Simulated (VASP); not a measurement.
Set up this calculation in VASP 6.6.1, as the native input.

```
Task                   : single point
Functional             : PBE
Potentials or basis    : VASP PAW PBE potentials, release 64 (La, P)
Cutoff                 : 520 eV
k mesh                 : 8 × 8 × 8
Occupations            : gaussian, width 0.028 eV
Spin                   : no spin polarisation
Further INCAR settings : ALGO = Normal; EDIFF = 1e-06; NBANDS = 15
```

The structure of LaP lies in POSCAR:

```
LaP
1.0
    0.0000000000      3.0125000000      3.0125000000
    3.0125000000      0.0000000000      3.0125000000
    3.0125000000      3.0125000000      0.0000000000
La P
1 1
Direct
    0.0000000000      0.0000000000      0.0000000000
    0.5000000000      0.5000000000      0.5000000000
```

These files were run (other wordings do the same):

INCAR

```
PREC = Accurate
ENCUT = 520
EDIFF = 1E-6
ISMEAR = 0
SIGMA = 0.028000000000000004
LREAL = False
LASPH = True
NELM = 60
ALGO = Normal
ISIF = 2
LWAVE = False
LCHARG = False
GGA = PE
NBANDS = 15
```

KPOINTS

```
regular mesh
0
Gamma
  8 8 8
```

Potentials or basis: VASP PAW PBE potentials, release 64 (La, P).

Command:

```console
$ cat potpaw_PBE.64/La/POTCAR potpaw_PBE.64/P/POTCAR > POTCAR
$ mpirun -np 1 vasp_std > vasp.out
```

Results of the run:

* Pressure: 0.9 GPa
* Band gap on the k mesh: none (metal or under the smearing width)

Run time: 15 s on 1 thread of Intel(R) Xeon(R) 6975P-C (Granite Rapids), with other jobs on the host, peak memory 0.18 GiB.
